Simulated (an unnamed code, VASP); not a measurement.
# DyN: VASP beside the unnamed code

One calculation is typed for both programs; each brings its own data sets and cutoff. How far apart do they land?

Program: the unnamed code. Level of theory: plane waves, with VASP 6.6.1 beside it; band structure at LDA, band structure at PBE and band structure at r2SCAN. Results are calculated unless marked as measured.

In doubt: a part-filled 4f shell, where there is one, can sit in one of many states, so energies may not be the lowest and differences between runs may mislead; derivatives with an open 4f shell can jump between states, which bears on forces and vibrations.

## 1. The structure

The structure is cubic, space group Fm-3m (No. 225). The conventional cell has a = 4.905 Å, b = 4.905 Å, c = 4.905 Å, α = 90.00°, β = 90.00°, γ = 90.00°. Nearest to Dy lie 6 N at 2.45 Å. Nearest to N lie 6 Dy at 2.45 Å. Farther neighbours and most contacts between anions are not listed.

Coordinates:

```cif
data_structure
_symmetry_space_group_name_H-M 'Fm-3m'
_symmetry_Int_Tables_number 225
_cell_length_a 4.9050
_cell_length_b 4.9050
_cell_length_c 4.9050
_cell_angle_alpha 90.000
_cell_angle_beta 90.000
_cell_angle_gamma 90.000
_cell_volume 118.01
loop_
_atom_site_label
_atom_site_type_symbol
_atom_site_symmetry_multiplicity
_atom_site_Wyckoff_symbol
_atom_site_fract_x
_atom_site_fract_y
_atom_site_fract_z
_atom_site_occupancy
Dy1 Dy 4 a 0.00000 0.00000 0.00000 1
N1 N 4 b 0.50000 0.00000 0.00000 1
```

## 2. VASP: band structure, LDA

With cell and atoms fixed, the geometry can't cause a difference; cores, projectors, grids and the points listed under the comparison can.

Lines of VASP's logs that name or quote its potential files are left out.

Contents of INCAR:

```
SYSTEM = DyN
PREC = Accurate
ENCUT = 460
EDIFF = 1E-06
NELM = 100
ISMEAR = 0
SIGMA = 0.03
LREAL = .FALSE.
ALGO = Normal
GGA = CA
NBANDS = 25
ISPIN = 2
MAGMOM = 5 0
LMAXMIX = 6
LORBIT = 11
LWAVE = .FALSE.
LCHARG = .FALSE.
KPAR = 4
```

Contents of POSCAR:

```
DyN
1.0
    0.0000000000      2.4525000000      2.4525000000
    2.4525000000      0.0000000000      2.4525000000
    2.4525000000      2.4525000000      0.0000000000
Dy N
1 1
Direct
    0.0000000000      0.0000000000      0.0000000000
    0.5000000000      0.5000000000      0.5000000000
```

Contents of KPOINTS:

```
Automatic mesh
0
Gamma
8 8 8
0 0 0
```

Contents of KPOINTS_OPT:

```
Line mode
10
Line-mode
Reciprocal
  0.00000000   0.00000000   0.00000000 GAMMA
  0.50000000   0.00000000   0.50000000 X

  0.50000000   0.00000000   0.50000000 X
  0.50000000   0.25000000   0.75000000 W

  0.50000000   0.25000000   0.75000000 W
  0.37500000   0.37500000   0.75000000 K

  0.37500000   0.37500000   0.75000000 K
  0.00000000   0.00000000   0.00000000 GAMMA

  0.00000000   0.00000000   0.00000000 GAMMA
  0.50000000   0.50000000   0.50000000 L

  0.50000000   0.50000000   0.50000000 L
  0.62500000   0.25000000   0.62500000 U

  0.62500000   0.25000000   0.62500000 U
  0.50000000   0.25000000   0.75000000 W

  0.50000000   0.25000000   0.75000000 W
  0.50000000   0.50000000   0.50000000 L

  0.50000000   0.50000000   0.50000000 L
  0.37500000   0.37500000   0.75000000 K

  0.62500000   0.25000000   0.62500000 U
  0.50000000   0.00000000   0.50000000 X
```

Potentials, in the order of the species: Dy and N (PBE family, release 64).

Started as:

```bash
> mpirun -np 4 vasp_std
```

Numbers of over 12 decimals in the logs are rounded to 6 here.

The log of the run:

```text
[banner, memory and clock lines left out]
running    4 mpi-ranks, on    1 nodes
 distrk:  each k-point on    1 cores,    4 groups
 distr:  one band on    1 cores,    1 groups

 POSCAR found type information on POSCAR DyN
 POSCAR found :  2 types and       2 ions
|                                                                             |
|               ----> ADVICE to this user running VASP <----                  |
|                                                                             |
|     You enforced a specific xc type in the INCAR file but a different       |
|     [... a line on the potential file left out ...]
|     I HOPE YOU KNOW WHAT YOU ARE DOING!                                     |
|                                                                             |

 LDA part: xc-table for (Slater(with rela. corr.)+CA(PZ))
 , standard interpolation
 POSCAR, INCAR and KPOINTS ok, starting setup
 FFT: planning ... GRIDC
 FFT: planning ... GRID_SOFT
 FFT: planning ... GRID
 WAVECAR not read
 entering main loop
       N       E                     dE             d eps       ncg     rms          rms(c)
DAV:   1     0.119532925201E+03    0.11953E+03   -0.81845E+03  4209   0.502E+03
DAV:   2    -0.790450262235E+01   -0.12744E+03   -0.11221E+03  3997   0.430E+02
DAV:   3    -0.221491483120E+02   -0.14245E+02   -0.13765E+02  3817   0.978E+01
DAV:   4    -0.244321582161E+02   -0.22830E+01   -0.22581E+01  5396   0.243E+01
DAV:   5    -0.244820704340E+02   -0.49912E-01   -0.49875E-01  4147   0.560E+00    0.325E+01
DAV:   6    -0.597496723222E+02   -0.35268E+02   -0.10211E+02  3600   0.337E+02    0.463E+02
DAV:   7    -0.454961549797E+02    0.14254E+02   -0.50405E+00  4264   0.378E+01    0.413E+02
DAV:   8    -0.202896805321E+02    0.25206E+02   -0.52939E+01  4308   0.106E+02    0.128E+02
DAV:   9    -0.205861484329E+02   -0.29647E+00   -0.20907E+00  5079   0.120E+01    0.628E+01
DAV:  10    -0.225381308231E+02   -0.19520E+01   -0.12606E+01  3622   0.114E+02    0.721E+01
DAV:  11    -0.260915932907E+02   -0.35535E+01   -0.50987E+00  5389   0.517E+01    0.868E+01
DAV:  12    -0.265887225665E+02   -0.49713E+00   -0.31124E-01  4498   0.585E+00    0.958E+01
DAV:  13    -0.275108934083E+02   -0.92217E+00   -0.10719E-01  4979   0.917E+00    0.104E+02
DAV:  14    -0.276084078925E+02   -0.97514E-01   -0.16768E-02  4928   0.172E+00    0.115E+02
[...]
DAV:  43    -0.204333008624E+02   -0.34477E-04   -0.96544E-04  4852   0.431E-01    0.417E-01
DAV:  44    -0.204332006308E+02    0.10023E-03   -0.49706E-04  5028   0.301E-01    0.498E-01
DAV:  45    -0.204329936828E+02    0.20695E-03   -0.10168E-03  3656   0.791E-01    0.632E-01
DAV:  46    -0.204329459019E+02    0.47781E-04   -0.38795E-04  5252   0.432E-01    0.406E-01
DAV:  47    -0.204329411966E+02    0.47053E-05   -0.53981E-05  5393   0.207E-01    0.303E-01
DAV:  48    -0.204329424250E+02   -0.12284E-05   -0.15020E-05  4768   0.106E-01    0.183E-01
DAV:  49    -0.204329381183E+02    0.43066E-05   -0.22277E-05  2712   0.116E-01    0.710E-02
DAV:  50    -0.204329372091E+02    0.90927E-06   -0.95881E-06  2301   0.403E-02
   1 F= -.20432937E+02 E0= -.20428194E+02  d E =-.948620E-02  mag=     5.0111
 Start KPOINTS_OPT (optional k-point list driver)
k-point batch [1-29\100]
       N       E                     dE             ncg
DAV:   1    -0.175793510532E+04   -0.25437E+05     4094
DAV:   2    -0.503362802977E+04   -0.32757E+04     4005
DAV:   3    -0.540189485813E+04   -0.36827E+03     3553
DAV:   4    -0.546692450722E+04   -0.65030E+02     5401
DAV:   5    -0.546851686554E+04   -0.15924E+01     3981
DAV:   6    -0.546863660626E+04   -0.11974E+00     5172
DAV:   7    -0.546863924652E+04   -0.26403E-02     3960
DAV:   8    -0.546863939096E+04   -0.14445E-03     5098
DAV:   9    -0.546863939423E+04   -0.32691E-05     3034
DAV:  10    -0.546863939441E+04   -0.17836E-06     2088
[...]
k-point batch [88-100\100]
       N       E                     dE             ncg
DAV:   1     0.135862129503E+05   -0.13470E+05     1892
DAV:   2     0.122162578493E+05   -0.13700E+04     1828
DAV:   3     0.120645119450E+05   -0.15175E+03     1613
DAV:   4     0.120362021410E+05   -0.28310E+02     2415
DAV:   5     0.120355933602E+05   -0.60878E+00     1846
DAV:   6     0.120355408700E+05   -0.52490E-01     2219
DAV:   7     0.120355392443E+05   -0.16258E-02     1848
DAV:   8     0.120355391748E+05   -0.69404E-04     2264
DAV:   9     0.120355391730E+05   -0.18075E-05     1400
DAV:  10     0.120355391729E+05   -0.95162E-07      856
```

OUTCAR, selected parts (step 2):

```text
ion  position               nearest neighbor table
   1  0.000  0.000  0.000-   2 2.45   2 2.45   2 2.45   2 2.45   2 2.45   2 2.45
   2  0.500  0.500  0.500-   1 2.45   1 2.45   1 2.45   1 2.45   1 2.45   1 2.45

  LATTYP: Found a face centered cubic cell.
 ALAT       =     4.9050000000

 Subroutine GETGRP returns: Found 48 space group operations
 (whereof 48 operations were pure point group operations)

The static configuration has the point symmetry O_h .

 Found     29 irreducible k-points:

   k-points           NKPTS =     29   k-points in BZ     NKDIM =     29   number of bands    NBANDS=     25

   dimension x,y,z NGX =    24 NGY =   24 NGZ =   24
   dimension x,y,z NGXF=    48 NGYF=   48 NGZF=   48

   ENCUT  =  460.0 eV  33.81 Ry    5.81 a.u.   6.07  6.07  6.07*2*pi/ulx,y,z

   NELECT =      25.0000    total number of electrons

 k-points in reciprocal lattice and weights: Automatic mesh
   0.00000000  0.00000000  0.00000000       0.002
   0.12500000  0.00000000  0.00000000       0.016
   0.25000000  0.00000000  0.00000000       0.016
   0.37500000  0.00000000  0.00000000       0.016
   0.50000000  0.00000000  0.00000000       0.008
   0.12500000  0.12500000  0.00000000       0.012
   0.25000000  0.12500000  0.00000000       0.047
   0.37500000  0.12500000  0.00000000       0.047
   0.50000000  0.12500000  0.00000000       0.047
[...]
-0.37500000  0.50000000  0.12500000       0.023
  -0.25000000  0.50000000  0.25000000       0.012

 average (electrostatic) potential at core
       1 -38.2950       2 -63.6462

 E-fermi :   3.4968

 spin component 1
 k-point     1 :       0.0000    0.0000    0.0000
  band No.  band energies     occupation
    ...
     11       0.0964      1.00000
     12       0.0964      1.00000
     13       3.4312      0.99901
     14       3.4312      0.99901
     15       3.4312      0.99901
     16       6.2657      0.00000
     17       6.2657      0.00000
     18       6.2657      0.00000
     19       6.9289      0.00000
     20       8.3765      0.00000
    ...

 k-point     2 :       0.1250    0.0000    0.0000
  band No.  band energies     occupation
    ...
     11       0.0750      1.00000
     12       0.0972      1.00000
     13       2.4947      1.00000
     14       2.8604      1.00000
     15       2.8604      1.00000
     16       6.4318      0.00000
     17       6.6827      0.00000
     18       6.6827      0.00000
     19       7.8384      0.00000
     20       9.1953      0.00000
    ...

 k-point     3 :       0.2500    0.0000    0.0000
  band No.  band energies     occupation
    ...
     11       0.0947      1.00000
     12       0.0990      1.00000
     13       1.0516      1.00000
     14       1.8605      1.00000
     15       1.8605      1.00000
     16       6.9308      0.00000
     17       7.7364      0.00000
     18       7.7364      0.00000
     19       9.4468      0.00000
     20      10.9518      0.00000
    ...

 k-point     4 :       0.3750    0.0000    0.0000
  band No.  band energies     occupation
    ...
     11       0.0567      1.00000
     12       0.1007      1.00000
     13       0.2331      1.00000
     14       1.0473      1.00000
     15       1.0473      1.00000
     16       7.9367      0.00000
     17       9.0516      0.00000
     18       9.0516      0.00000
     19      10.4654      0.00000
     20      12.7770      0.00000
    ...

 k-point     5 :       0.5000    0.0000    0.0000
  band No.  band energies     occupation
    ...
     11      -0.0107      1.00000
     12       0.1015      1.00000
     13       0.1866      1.00000
     14       0.6928      1.00000
     15       0.6928      1.00000
     16       8.8166      0.00000
     17       9.7505      0.00000
     18       9.7505      0.00000
     19      10.3232      0.00000
     20      13.7912      0.00000
    ...

 k-point     6 :       0.1250    0.1250    0.0000
  band No.  band energies     occupation
    ...
     11       0.0768      1.00000
     12       0.0772      1.00000
     13       1.9344      1.00000
     14       3.1124      1.00000
     15       3.1124      1.00000
     16       5.6239      0.00000
     17       7.2569      0.00000
     18       7.2569      0.00000
     19       7.5568      0.00000
     20       8.6152      0.00000
    ...

  Total       -2.6218761     -2.6218761     -2.6218761     -0.0000000      0.0000000      0.0000000
  in kB     -142.3854805   -142.3854805   -142.3854805     -0.0000000      0.0000000      0.0000000
  external PRESSURE =    -142.3854805 kB  Pullay stress =       0.0000000 kB

  energy-cutoff  :      460.00
  volume of cell :       29.50
      direct lattice vectors                 reciprocal lattice vectors
     0.000000000  2.452500000  2.452500000    -0.203873598  0.203873598  0.203873598
     2.452500000  0.000000000  2.452500000     0.203873598 -0.203873598  0.203873598
     2.452500000  2.452500000  0.000000000     0.203873598  0.203873598 -0.203873598

 POSITION                                       TOTAL-FORCE (eV/Angst)
 -----------------------------------------------------------------------------------
      0.00000      0.00000      0.00000        -0.000000      0.000000     -0.000000
      2.45250      2.45250      2.45250         0.000000     -0.000000      0.000000
 -----------------------------------------------------------------------------------
    total drift:                                0.000000     -0.000000     -0.000000

  FREE ENERGIE OF THE ION-ELECTRON SYSTEM (eV)
  ---------------------------------------------------
  free  energy   TOTEN  =       -20.4329372091 eV

  energy  without entropy=      -20.4234510133  energy(sigma->0) =      -20.42819411

 total charge
# of ion       s       p       d       f       tot
--------------------------------------------------
    1        2.100   5.878   0.652   9.084  17.714
    2        1.239   2.364   0.000   0.000   3.603
--------------------------------------------------
tot          3.339   8.242   0.652   9.084  21.316

 magnetization (x)
# of ion       s       p       d       f       tot
--------------------------------------------------
    1        0.004  -0.043   0.022   4.856   4.839
    2        0.001   0.084   0.000   0.000   0.085
--------------------------------------------------
tot          0.005   0.040   0.022   4.856   4.923

[... 6 further parts left out ...]
```

Without U or exact exchange, f electrons of an open shell come out too delocalised. The PAW data sets were made with PBE, a small mismatch for LDA.

(Part 1 of 3 ends here.)

[Lines on the potential files, build, host, timing and source positions are cut from VASP's logs without a mark.]

[Logs are printed without paths, hosts, clocks, repeated set-up lines and the standing remarks that a program may print on its own settings, such as how far it seeks lower states.]

[Hosts, paths, dates, database ids (printed as entryN), source tags and the programs' standing remarks are cut or masked in the printed files.]
